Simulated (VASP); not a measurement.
Here is a VASP 6.6.1 calculation.

File INCAR:

```
SYSTEM = LaAlH6
PREC = Accurate
ENCUT = 520
EDIFF = 1E-7
ISMEAR = 0
SIGMA = 0.02
LREAL = .False.
LASPH = .True.
NELM = 80
ALGO = Fast
ISIF = 2
LWAVE = .False.
LCHARG = .True.
GGA = PE
LELF = .True.
LVHAR = .True.
NBANDS = 20
```

File KPOINTS:

```
regular mesh
0
Gamma
  6 6 6
  0 0 0
```

POSCAR

```
LaAlH6
1.0
    3.2684567202      1.8870443656      2.1004806837
   -3.2684567202      1.8870443656      2.1004806837
    0.0000000000     -3.7740887362      2.1004806792
La Al H
1 1 6
Direct
    0.5000000000      0.5000000000      0.5000000000
    0.0000000000      0.0000000000      0.0000000000
    0.9400135370      0.2939610815      0.2939610815
    0.2939610815      0.9400135370      0.2939610815
    0.2939610815      0.2939610815      0.9400135370
    0.0599864630      0.7060389185      0.7060389185
    0.7060389185      0.0599864630      0.7060389185
    0.7060389185      0.7060389185      0.0599864630
```

Potentials or basis: VASP PAW PBE potentials, release 64 (La, Al, H).

Command:

```sh
$ cat potpaw_PBE.64/La/POTCAR potpaw_PBE.64/Al/POTCAR potpaw_PBE.64/H/POTCAR > POTCAR
$ mpirun -np 1 vasp_std > vasp.out
```

Q: Predict the pressure.

A: -0.2 GPa.

Q: What does it give for the band gap on the k mesh?

A: 2.47 eV, indirect (least direct gap 3.10 eV).

Caveat: spin-orbit coupling is left out, which moves the levels of the heavy elements. PBE gaps usually lie below the measured ones, often by a third to a half.

Timing: the PBE single point behind this (8 atoms in its input) took 3.9 min (wall time) on one MPI rank of AMD EPYC 7R43 (Zen 3). The host was shared, so the time is rough.
